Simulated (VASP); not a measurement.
A run of VASP 6.6.1 is set up as follows.

File INCAR:

```
SYSTEM = Li16SbS7
PREC     = Accurate       ! precision mode
ENCUT    = 520            ! plane-wave cutoff, eV
EDIFF    = 1E-8           ! SCF threshold, eV
ISMEAR   = -1             ! smearing method
SIGMA    = 0.01           ! smearing width, eV
LREAL    = Auto         
LASPH    = .True.         ! aspherical terms in the spheres
NELM     = 60             ! most SCF steps
ALGO     = Normal         ! electronic algorithm
ISIF     = 2              ! what is computed and relaxed
LWAVE    = .False.        ! write WAVECAR
LCHARG   = .False.        ! write CHGCAR
GGA      = PE             ! functional
LEFG     = .True.       
NELECT   = 96.0         
NBANDS   = 66             ! bands
```

The input KPOINTS:

```
Automatic mesh
0
Gamma
  3 3 3
  0 0 0
```

File POSCAR:

```
Li16SbS7
1.0
    0.0000000000      5.6703356858      5.6703356858
    5.6703356858      0.0000000000      5.6703356858
    5.6703356858      5.6703356858      0.0000000000
Li Sb S
16 1 7
Direct
    0.3750000000      0.3750000000      0.3750000000
    0.3750000000      0.3750000000      0.8750000000
    0.3750000000      0.8750000000      0.3750000000
    0.3750000000      0.8750000000      0.8750000000
    0.8750000000      0.3750000000      0.3750000000
    0.8750000000      0.3750000000      0.8750000000
    0.8750000000      0.8750000000      0.3750000000
    0.8750000000      0.8750000000      0.8750000000
    0.1250000000      0.1250000000      0.1250000000
    0.1250000000      0.1250000000      0.6250000000
    0.1250000000      0.6250000000      0.1250000000
    0.1250000000      0.6250000000      0.6250000000
    0.6250000000      0.1250000000      0.1250000000
    0.6250000000      0.1250000000      0.6250000000
    0.6250000000      0.6250000000      0.1250000000
    0.6250000000      0.6250000000      0.6250000000
    0.0000000000      0.0000000000      0.0000000000
    0.0000000000      0.0000000000      0.5000000000
    0.0000000000      0.5000000000      0.0000000000
    0.0000000000      0.5000000000      0.5000000000
    0.5000000000      0.0000000000      0.0000000000
    0.5000000000      0.0000000000      0.5000000000
    0.5000000000      0.5000000000      0.0000000000
    0.5000000000      0.5000000000      0.5000000000
```

Potentials or basis: VASP PAW PBE potentials, release 64 (Li_sv, Sb, S).

The run is started by

```sh
$ cat potpaw_PBE.64/Li_sv/POTCAR potpaw_PBE.64/Sb/POTCAR potpaw_PBE.64/S/POTCAR > POTCAR
$ mpirun -np 1 vasp_std > vasp.out
```

(1) What does it give for the band gap on the k mesh?

(2) Estimate the largest force.

Answers

(1) 1.65 eV, direct.

(2) 0.610 eV/Å.

Caveat: the cell carries a net charge on a neutralising background, which shifts energy and pressure; the cell is charged against a uniform background, so pressure and absolute levels hang on convention; spin-orbit coupling is left out, which moves the levels of the heavy elements.

The VASP run behind this (24 atoms in its input) took 3.4 min of wall time on one MPI rank of Intel Xeon 6975P-C (Granite Rapids). The host was shared, so the time is rough.
